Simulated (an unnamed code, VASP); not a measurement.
## InSe: VASP beside the unnamed code

Wanted: the spread between two codes on one cell, functional and k mesh. The structure shown is the end of the unnamed-code relaxation below.

Calculated with the unnamed code; plane waves, with VASP 6.6.1 beside it; PBE with D3(BJ).

## 1. The structure

Symmetry: R3m, No. 160, trigonal system. The conventional cell has a = 4.077 Å, b = 4.077 Å, c = 24.716 Å, α = 90.00°, β = 90.00°, γ = 120.00°. Nearest to In lie 3 Se at 2.67 Å and 1 In at 2.80 Å. Nearest to Se lie 3 In at 2.67 Å. Nearest to Se lie 3 In at 2.67 Å. Farther neighbours and most contacts between anions are not listed.

## 2. The unnamed code: relaxation, PBE with D3(BJ)

The unnamed code runs on its PAW soft_1 files.

This run makes the geometry at which the two programs are then compared.

input.yaml reads:

```yaml
crystal:
  lattice:
    - [4.07718012, 0.0, 0.0]
    - [-2.03859006, 3.5309415597, 0.0]
    - [0.0, 0.0, 24.75399451]
  atoms:
    - { symbol: In, position: [0.0, 0.0, 0.9999656] }
    - { symbol: In, position: [0.0, 0.0, 0.8878102] }
    - { symbol: In, position: [0.6666667, 0.3333333, 0.333299] }
    - { symbol: In, position: [0.6666667, 0.3333333, 0.2211436] }
    - { symbol: In, position: [0.3333333, 0.6666667, 0.6666323] }
    - { symbol: In, position: [0.3333333, 0.6666667, 0.5544769] }
    - { symbol: Se, position: [0.0, 0.0, 0.3848649] }
    - { symbol: Se, position: [0.0, 0.0, 0.1696593] }
    - { symbol: Se, position: [0.6666667, 0.3333333, 0.7181982] }
    - { symbol: Se, position: [0.6666667, 0.3333333, 0.5029926] }
    - { symbol: Se, position: [0.3333333, 0.6666667, 0.0515315] }
    - { symbol: Se, position: [0.3333333, 0.6666667, 0.8363259] }
kpoints:
  mp_grid: { grid: [8, 8, 2] }
scf:
  occupations: { method: fermi_dirac, width: 0.02 }
hamiltonian:
  xc: pbe
  pseudopotentials: { kind: paw, paw: { folder: soft_1 } }
  dispersion: d3bj
basis:
  ecutwfc: 600
output:
  forces: true
  stress: true
relax:
  f_tol: 0.005
  max_steps: 70
  cell: { stress_tol: 0.02, p_target: 0, fix: [a, b, alpha, beta, gamma] }
```

Launch:

```console
dft run input.yaml --threads 4 --pin off --max-ram 10240MiB --backend cpu --events-out ev --progress --plain --runs-dir out
```

Numbers of over 12 decimals in the logs are rounded to 6 here.

The log of the run:

```text
Warning: the atoms were moved onto the symmetric positions of the space group found under crystal.symmetry.tolerance 1.0e-5 (fractional; no operation is sought that the atoms, as they stand in a round, miss by more than twice it, and no atom is moved by as much as it), and the run uses the moved positions. Before a round's move an operation carried an atom to 1.67e-6 Å from where it should land, the largest such dist [...]
Engine: dft, aarch64-unknown-linux-gnu
Pseudopotentials: kind: paw
Pseudopotential: In, paw, valence charge 13, recommended cutoff 420 eV (normal), soft_1/In.paw
Pseudopotential: Se, paw, valence charge 16, recommended cutoff 420 eV (normal), soft_1/Se.paw
Functional definition: PBE
  parameter kappa = 0.804
  parameter beta = 0.066725
  exchange = pbe_x(kappa = kappa, mu = beta*pi^2/3)
  correlation = pbe_c(beta = beta)
Crystal: 12 atoms, lattice volume = 356.366 Å³
Basis set: ecut = 600 eV, 11877 PW (Γ), exchange–correlation on 72×72×400 points (8 copies of the dense FFT grid, shifted against one another)
Bands: 105, of which v1, the nominal top of the filled ones, is band 87 counted from 1 (86 counted from 0)
Symmetry: 18 space group operations
Space group: R3m (ITA 160), of the structure as read, at distance tolerance 7.1e-5 Å
k-points: 20 of 128 (time reversal used)
Non-local potential: In, projectors of the file, l = 0: 2, l = 1: 2, l = 2: 2, l = 3: 1
Non-local potential: Se, projectors of the file, l = 0: 2, l = 1: 2, l = 2: 3, l = 3: 1
PAW form: soft (Blöchl's): semilocal exchange-correlation on the pseudo side does not see the compensation charge
PAW one-centre angular grid: In, 590 points (default); XC on 64 Gauss nodes
PAW one-centre angular grid: Se, 590 points (default); XC on 64 Gauss nodes
Initial density: superposition of atomic densities (chi_scale 0.1, normalization cell, long waves kept (reshape's long-wave potential 0.64 eV rms))
Initial wavefunctions: pseudopotential atomic-orbital guess
[...]
SCF iter   2: F=—  HF=-66411.710295 eV  |F-HF|=—  |Δ(HF+E_count)|=   2.87e-3  Δρ=5.90e-4  dr2=7.09e-4  ethr=5.86e-6  ⟨swp⟩=2.4  Hψ=3620  notcnv=0
SCF iter   3: F=—  HF=-66411.710228 eV  |F-HF|=—  |Δ(HF+E_count)|=   6.70e-5  Δρ=2.00e-4  dr2=1.24e-4  ethr=4.07e-7  ⟨swp⟩=2.0  Hψ=2796  notcnv=0
SCF iter   4: F=—  HF=-66411.710265 eV  |F-HF|=—  |Δ(HF+E_count)|=   3.74e-5  Δρ=6.33e-5  dr2=2.51e-5  ethr=7.14e-8  ⟨swp⟩=2.0  Hψ=3165  notcnv=0
SCF iter   5: F=—  HF=-66411.710267 eV  |F-HF|=—  |Δ(HF+E_count)|=   1.88e-6  Δρ=1.58e-5  dr2=1.34e-6  ethr=1.44e-8  ⟨swp⟩=2.0  Hψ=3840  notcnv=0
SCF iter   6: F=—  HF=-66411.710131 eV  |F-HF|=—  |Δ(HF+E_count)|=   1.36e-4  Δρ=7.20e-6  dr2=2.69e-7  ethr=7.72e-10  ⟨swp⟩=2.0  Hψ=3840  notcnv=0
SCF iter   7: F=—  HF=-66411.710132 eV  |F-HF|=—  |Δ(HF+E_count)|=   3.28e-7  Δρ=2.00e-6  dr2=1.58e-8  ethr=1.55e-10  ⟨swp⟩=3.0  Hψ=3841  notcnv=0
SCF iter   8: F=—  HF=-66411.710132 eV  |F-HF|=—  |Δ(HF+E_count)|=   2.18e-8  Δρ=7.54e-7  dr2=2.38e-9  ethr=9.08e-12  ⟨swp⟩=2.0  Hψ=3721  notcnv=0
SCF iter   9: F=—  HF=-66411.710132 eV  |F-HF|=—  |Δ(HF+E_count)|=   1.16e-9  Δρ=2.22e-7  dr2=1.88e-10  ethr=1.37e-12  ⟨swp⟩=2.0  Hψ=3720  notcnv=0
SCF iter  10: F=—  HF=-66411.710132 eV  |F-HF|=—  |Δ(HF+E_count)|=  3.06e-10  Δρ=6.16e-8  dr2=2.72e-11  ethr=1.00e-12  ⟨swp⟩=2.0  Hψ=2400  notcnv=0
SCF iter  11: F=-66411.710132 eV  HF=-66411.710132 eV  |F-HF|=1.46e-11  |Δ(HF+E_count)|=  1.46e-11  Δρ=3.00e-8  dr2=5.61e-12  ethr=1.00e-12  ⟨swp⟩=6.0  Hψ=8105  notcnv=0
SCF 3 converged in 11 iterations: F = -66411.710132 eV  dr2 = 5.61e-12
relax step   3: F+E_penalty+E_count = -66411.71013155 eV  Δ(F+E_penalty+E_count) = -7.305e-3 eV  max|allowed force component| = 9.328e-3 eV/Å  Δτ_max = 0.0136 Å  P = -0.479 GPa  Ω = 355.701 Å³  energy of the carried Pulay correction = +7.767e-6 eV  fix = [a, b, alpha, beta, gamma]  reactions: a -0.703, b -0.703 GPa  (11 SCF iters, accepted)
[...]
relax step   4: F+E_penalty+E_count = -66411.71015416 eV  Δ(F+E_penalty+E_count) = -2.261e-5 eV  max|allowed force component| = 2.140e-3 eV/Å  Δτ_max = 0.0021 Å  P = -0.470 GPa  Ω = 355.818 Å³  energy of the carried Pulay correction = +6.399e-6 eV  fix = [a, b, alpha, beta, gamma]  reactions: a -0.704, b -0.704 GPa  (6 SCF iters, dr2 threshold 5.44e-9 eV, accepted)
[...]
relax step   5: F+E_penalty+E_count = -66411.71014809 eV  Δ(F+E_penalty+E_count) = +6.071e-6 eV  max|allowed force component| = 2.152e-3 eV/Å  Δτ_max = 0.0000 Å  P = -0.470 GPa  Ω = 355.818 Å³  fix = [a, b, alpha, beta, gamma]  reactions: a -0.704, b -0.704 GPa  stress off target by 4.75e-4 GPa on what of the cell is left free  SCF on the basis re-selected at this cell (its energy is not comparable with the rows above)  (5 SCF iters)
basis re-selected at this cell: Δ(F+E_penalty+E_count) = +6.071e-6 eV, ΔP = -0.000 GPa vs the last step (what re-selecting the basis moved, of the pressure what is left beyond the Pulay correction that the steps carried, after the strain that the cell walked since its last selection, with what the two solves' SCF thresholds leave and, on support functions, any second-order correction that the steps lacked; it is no m [...]
SCF converged after 5 iterations
Free energy (F): -66411.710148 eV
Harris-Foulkes:  -66411.710148 eV  (|F-HF|=1.46e-11)
Internal energy: -66411.710060 eV  (E = F + TS)
E sigma→0 (E₀):  -66411.710104 eV
Entropy (-TS):   -0.000088 eV (-0.007 meV/atom)
Fermi energy:    7.161093 eV
--- Per-component energies (eV) ---
  E_band       = -2785.139692
  E_kinetic    = 1971.842584
  E_local      = -24720.497746  (includes V_loc(G=0)·N_el)
  E_nonlocal   = -163.064766
  E_hartree    = 11998.475768
  E_xc         = -1366.153594
  E_vxc        = -1075.539229  (∫ρ·V_xc dr)
  E_paw        = -38037.821538  (= ΣΔE_a)
  E_vpaw       = -2794.831471  (= ΣTr[D̂ρ^β])
  E_aug_tail   = -0.000412  (compensation charges beyond the density's cutoff)
  E_ewald      = -16090.937629
  E_disp       = -3.552727  (pairwise vdW)
  E_smearing   = -0.000088  (= −TS)
  E_closure    = 0.000000  (closes the sum)
  Σ components = -66411.710148   (vs F -66411.710148, Δ=0.00e0)
--- Forces (eV/Å), atoms counted from 1 ---
  atom   1  In    -0.00000000     0.00000000    -0.00030393
  atom   2  In    -0.00000000     0.00000000     0.00045719
  atom   3  In    -0.00000000     0.00000000    -0.00030393
  atom   4  In     0.00000000     0.00000000     0.00045719
  atom   5  In     0.00000000     0.00000000    -0.00030393
  atom   6  In     0.00000000     0.00000000     0.00045719
  atom   7  Se     0.00000000     0.00000000     0.00199852
  atom   8  Se    -0.00000000    -0.00000000    -0.00215180
  atom   9  Se     0.00000000     0.00000000     0.00199852
  atom  10  Se    -0.00000000    -0.00000000    -0.00215180
  atom  11  Se    -0.00000000     0.00000000     0.00199852
  atom  12  Se     0.00000000    -0.00000000    -0.00215180
  max |Σ_I F_I| component: 5.81e-8 eV/Å
--- Stress (GPa, compression-positive) ---
       -0.704444      -0.000000      -0.000000
       -0.000000      -0.704444       0.000000
       -0.000000       0.000000      -0.000475
  P = ⅓ Tr σ = -0.4698 GPa (-4.698 kbar)
--- Relaxed structure (4 steps of the walk, 3 accepted, 1 SCFs on fresh bases) ---
  F+E_penalty+E_count = -66411.71014809 eV   max|allowed force component| = 2.152e-3 eV/Å   (the final SCF, on the basis selected at the relaxed cell)
  cell:  # Å, volume = 355.8176 Å³
    - [4.077180, 0, 0]
    - [-2.038590, 3.530942, 0]
    - [0, 0, 24.715931]
  atoms:
    - { symbol: In, position: [0, 1.268579299693434e-19, 1.000455] }
    - { symbol: In, position: [0, -1.2401689902701882e-19, 0.887332] }
    - { symbol: In, position: [0.666667, 0.333333, 0.333788] }
    - { symbol: In, position: [0.666667, 0.333333, 0.220666] }
    - { symbol: In, position: [0.333333, 0.666667, 0.667121] }
    - { symbol: In, position: [0.333333, 0.666667, 0.553999] }
    - { symbol: Se, position: [0, 0, 0.384775] }
    - { symbol: Se, position: [0, 0, 0.169738] }
    - { symbol: Se, position: [0.666667, 0.333333, 0.718108] }
    - { symbol: Se, position: [0.666667, 0.333333, 0.503072] }
    - { symbol: Se, position: [0.333333, 0.666667, 0.051442] }
    - { symbol: Se, position: [0.333333, 0.666667, 0.836405] }
```

Together with a second run for the bands (not shown), it took 4.1 min on 4 threads of Arm Neoverse V2, shared host.

## 3. VASP: single point, PBE with D3(BJ), pair 1

The same cell, functional, mesh and smearing now go to VASP, with its own data sets.

Lines of VASP's logs that name or quote its potential files are left out.

INCAR reads:

```
SYSTEM = InSe
PREC = Accurate
ENCUT = 500
EDIFF = 1E-06
NELM = 120
ISMEAR = -1
SIGMA = 0.02
LREAL = .FALSE.
ALGO = Normal
GGA = PE
IVDW = 12
NBANDS = 70
LORBIT = 11
LWAVE = .FALSE.
LCHARG = .FALSE.
ISIF = 2
LASPH = .TRUE.
GGA_COMPAT = .FALSE.
EFERMI = MIDGAP
KPAR = 2
```

POSCAR reads:

```
InSe
1.0
    4.0771801200      0.0000000000      0.0000000000
   -2.0385900600      3.5309415597      0.0000000000
    0.0000000000      0.0000000000     24.7159311611
In Se
6 6
Direct
    0.0000000000      0.0000000000      0.0004545940
    0.0000000000      0.0000000000      0.8873322232
    0.6666666667      0.3333333333      0.3337879273
    0.6666666667      0.3333333333      0.2206655565
    0.3333333333      0.6666666667      0.6671212606
    0.3333333333      0.6666666667      0.5539988898
    0.0000000000      0.0000000000      0.3847749066
    0.0000000000      0.0000000000      0.1697382763
    0.6666666667      0.3333333333      0.7181082399
    0.6666666667      0.3333333333      0.5030716096
    0.3333333333      0.6666666667      0.0514415732
    0.3333333333      0.6666666667      0.8364049430
```

KPOINTS reads:

```
Automatic mesh
0
Gamma
8 8 2
0 0 0
```

Potentials, in the order of the species: In_d and Se (PBE family, release 64).

Launch:

```console
mpirun -np 2 vasp_std
```

The log of the run:

```text
[banner, memory and clock lines left out]
running    2 mpi-ranks, on    1 nodes
 distrk:  each k-point on    1 cores,    2 groups
 distr:  one band on    1 cores,    1 groups

 POSCAR found type information on POSCAR InSe
 POSCAR found :  2 types and      12 ions
 LDA part: xc-table for (Slater+PW92), standard interpolation
 POSCAR, INCAR and KPOINTS ok, starting setup
 FFT: planning ... GRIDC
 FFT: planning ... GRID_SOFT
 FFT: planning ... GRID
 WAVECAR not read
 entering main loop
       N       E                     dE             d eps       ncg     rms          rms(c)
DAV:   1     0.121657453119E+04    0.12166E+04   -0.48190E+04  2800   0.175E+03
DAV:   2     0.168549253938E+03   -0.10480E+04   -0.10176E+04  2816   0.477E+02
DAV:   3    -0.266433765937E+02   -0.19519E+03   -0.18622E+03  3250   0.208E+02
DAV:   4    -0.431284654764E+02   -0.16485E+02   -0.16261E+02  3416   0.583E+01
DAV:   5    -0.438206021397E+02   -0.69214E+00   -0.68979E+00  3808   0.119E+01    0.122E+01
DAV:   6    -0.425153069792E+02    0.13053E+01   -0.21891E+00  3756   0.166E+01    0.684E+00
DAV:   7    -0.425050445423E+02    0.10262E-01   -0.16635E+00  4160   0.559E+00    0.194E+00
DAV:   8    -0.424901426562E+02    0.14902E-01   -0.17132E-01  4056   0.333E+00    0.140E+00
DAV:   9    -0.424950926794E+02   -0.49500E-02   -0.35514E-02  3560   0.625E-01    0.435E-01
DAV:  10    -0.424951619855E+02   -0.69306E-04   -0.34330E-03  3904   0.509E-01    0.158E-01
DAV:  11    -0.424956954390E+02   -0.53345E-03   -0.16129E-03  3416   0.174E-01    0.347E-02
DAV:  12    -0.424957450568E+02   -0.49618E-04   -0.10397E-04  4690   0.593E-02    0.294E-02
DAV:  13    -0.424957656894E+02   -0.20633E-04   -0.29364E-05  3024   0.190E-02    0.104E-02
DAV:  14    -0.424957675755E+02   -0.18861E-05   -0.11953E-06  2302   0.843E-03    0.273E-03
DAV:  15    -0.424957682579E+02   -0.68235E-06   -0.11913E-06  2202   0.733E-03
   1 F= -.46047493E+02 E0= -.46047440E+02  d E =-.105820E-03
```

Hardware: 2 MPI ranks of Intel Xeon Platinum 8488C (Sapphire Rapids), shared host.

OUTCAR, selected parts (step 3):

```text
ion  position               nearest neighbor table
   1  0.000  0.000  0.000-  11 2.67  11 2.67  11 2.67   2 2.80
   2  0.000  0.000  0.887-  12 2.67  12 2.67  12 2.67   1 2.80
   3  0.667  0.333  0.334-   7 2.67   7 2.67   7 2.67   4 2.80
   4  0.667  0.333  0.221-   8 2.67   8 2.67   8 2.67   3 2.80
   5  0.333  0.667  0.667-   9 2.67   9 2.67   9 2.67   6 2.80
   6  0.333  0.667  0.554-  10 2.67  10 2.67  10 2.67   5 2.80
   7  0.000  0.000  0.385-   3 2.67   3 2.67   3 2.67
   8  0.000  0.000  0.170-   4 2.67   4 2.67   4 2.67
   9  0.667  0.333  0.718-   5 2.67   5 2.67   5 2.67
  10  0.667  0.333  0.503-   6 2.67   6 2.67   6 2.67
  11  0.333  0.667  0.051-   1 2.67   1 2.67   1 2.67
  12  0.333  0.667  0.836-   2 2.67   2 2.67   2 2.67

  LATTYP: Found a hexagonal cell.
 ALAT       =     4.0771801200
 C/A-ratio  =     6.0620160095

 Subroutine GETGRP returns: Found  6 space group operations
 (whereof  6 operations were pure point group operations)

The static configuration has the point symmetry C_3v.

 Found     20 irreducible k-points:

   k-points           NKPTS =     20   k-points in BZ     NKDIM =     20   number of bands    NBANDS=     70

   dimension x,y,z NGX =    30 NGY =   30 NGZ =  180
   dimension x,y,z NGXF=    60 NGYF=   60 NGZF=  360

   ENCUT  =  500.0 eV  36.75 Ry    6.06 a.u.   7.43  7.43 45.06*2*pi/ulx,y,z

   NELECT =     114.0000    total number of electrons

 k-points in reciprocal lattice and weights: Automatic mesh
   0.00000000  0.00000000  0.00000000       0.008
   0.12500000  0.00000000  0.00000000       0.047
   0.25000000  0.00000000  0.00000000       0.047
   0.37500000 -0.00000000  0.00000000       0.047
   0.50000000  0.00000000  0.00000000       0.023
   0.12500000  0.12500000  0.00000000       0.047
   0.25000000  0.12500000  0.00000000       0.094
   0.37500000  0.12500000  0.00000000       0.094
   0.25000000  0.25000000  0.00000000       0.047
[...]
0.25000000  0.25000000  0.50000000       0.047
   0.37500000  0.25000000  0.50000000       0.047

 average (electrostatic) potential at core
       1 -97.2803       2 -97.2799       3 -97.2803       4 -97.2799       5 -97.2803
       6 -97.2799       7 -54.1803       8 -54.1828       9 -54.1803      10 -54.1828
      11 -54.1803      12 -54.1828

 E-fermi :   4.1601

 k-point     1 :       0.0000    0.0000    0.0000
  band No.  band energies     occupation
    ...
     53       2.7897      2.00000
     54       2.7897      2.00000
     55       2.7897      2.00000
     56       3.4492      2.00000
     57       3.4492      2.00000
     58       4.8331      0.00000
     59       4.8331      0.00000
     60       5.6116      0.00000
     61       5.9519      0.00000
     62       5.9849      0.00000
    ...

 k-point     2 :       0.1250    0.0000    0.0000
  band No.  band energies     occupation
    ...
     53       2.6258      2.00000
     54       2.6717      2.00000
     55       2.9302      2.00000
     56       3.6962      2.00000
     57       3.7285      2.00000
     58       5.3035      0.00000
     59       5.3963      0.00000
     60       5.8725      0.00000
     61       6.5623      0.00000
     62       6.5674      0.00000
    ...

 k-point     3 :       0.2500    0.0000    0.0000
  band No.  band energies     occupation
    ...
     53       2.2815      2.00000
     54       2.3685      2.00000
     55       3.0285      2.00000
     56       3.2819      2.00000
     57       3.4310      2.00000
     58       5.6651      0.00000
     59       5.8739      0.00000
     60       5.9061      0.00000
     61       5.9707      0.00000
     62       6.2933      0.00000
    ...

 Edisp (eV)   -3.55173

  Total      -1.45418    -1.45418     0.08731     0.00000    -0.00000     0.00000
  in kB      -6.54790    -6.54790     0.39313     0.00000    -0.00000     0.00000
  external pressure =       -4.23 kB  Pullay stress =        0.00 kB

  energy-cutoff  :      500.00
  volume of cell :      355.82
      direct lattice vectors                 reciprocal lattice vectors
     4.077180120  0.000000000  0.000000000     0.245267555  0.141605289  0.000000000
    -2.038590060  3.530941560  0.000000000     0.000000000  0.283210578  0.000000000
     0.000000000  0.000000000 24.715931161     0.000000000  0.000000000  0.040459734

 POSITION                                       TOTAL-FORCE (eV/Angst)
 -----------------------------------------------------------------------------------
      0.00000      0.00000      0.01124        -0.000000      0.000000     -0.015081
      0.00000      0.00000     21.93124         0.000000     -0.000000      0.015323
      2.03859      1.17698      8.24988        -0.000000      0.000000     -0.015081
      2.03859      1.17698      5.45395         0.000000     -0.000000      0.015323
     -0.00000      2.35396     16.48852        -0.000000      0.000000     -0.015081
     -0.00000      2.35396     13.69260         0.000000     -0.000000      0.015323
      0.00000      0.00000      9.51007         0.000000     -0.000000      0.017078
      0.00000      0.00000      4.19524         0.000000     -0.000000     -0.017320
      2.03859      1.17698     17.74871         0.000000      0.000000      0.017078
      2.03859      1.17698     12.43388         0.000000     -0.000000     -0.017320
     -0.00000      2.35396      1.27143         0.000000     -0.000000      0.017078
     -0.00000      2.35396     20.67253         0.000000     -0.000000     -0.017320
 -----------------------------------------------------------------------------------
    total drift:                               -0.000001     -0.000001      0.002601

  FREE ENERGIE OF THE ION-ELECTRON SYSTEM (eV)
  ---------------------------------------------------
  free  energy   TOTEN  =       -46.0474932851 eV

  energy  without entropy=      -46.0473874649  energy(sigma->0) =      -46.04744038

 total charge
# of ion       s       p       d       tot
------------------------------------------
    1        0.862   0.645   9.881  11.388
    2        0.862   0.647   9.881  11.390
    3        0.862   0.645   9.881  11.388
    4        0.862   0.647   9.881  11.390
    5        0.862   0.645   9.881  11.388
    6        0.862   0.647   9.881  11.390
    7        1.474   2.326   0.021   3.821
    8        1.473   2.327   0.022   3.822
    9        1.474   2.326   0.021   3.821
   10        1.473   2.327   0.022   3.822
   11        1.474   2.326   0.021   3.821
   12        1.473   2.327   0.022   3.822
--------------------------------------------------
tot         14.015  17.834  59.415  91.264

[... 3 further parts left out ...]
```

The run ends at a pressure of -0.42 GPa, with forces up to 0.017 eV/Å.

## 4. Side by side

Known differences besides the potentials themselves: the data sets hold 174 valence electrons in the unnamed code (on its PAW soft_1 files) and 114 in VASP; the cutoff is 600 eV in the unnamed code and 500 eV in VASP; the unnamed code's pressure holds a Pulay correction, VASP's none. Total energies have different zeros and are not compared.

Compared:

| quantity | unnamed code | VASP | difference |
| --- | --- | --- | --- |
| pressure (GPa) | -0.47 | -0.42 | -0.05 |
| gap on the k mesh (eV) | 0.137 | 0.127 | +0.010 |

The largest component of a force difference here is 15 meV/Å. A gap on the mesh is an upper bound, since the band edges may lie between its points.

(Continued in part 2 of 2.)

[Lines on the potential files, build, host, timing and source positions are cut from VASP's logs without a mark.]

[Logs are printed without paths, hosts, clocks, repeated set-up lines and the standing remarks that a program may print on its own settings, such as how far it seeks lower states.]

[Hosts, paths, dates, database ids (printed as entryN), source tags and the programs' standing remarks are cut or masked in the printed files.]

[VASP runs that did not converge can be left out without a line of their own.]
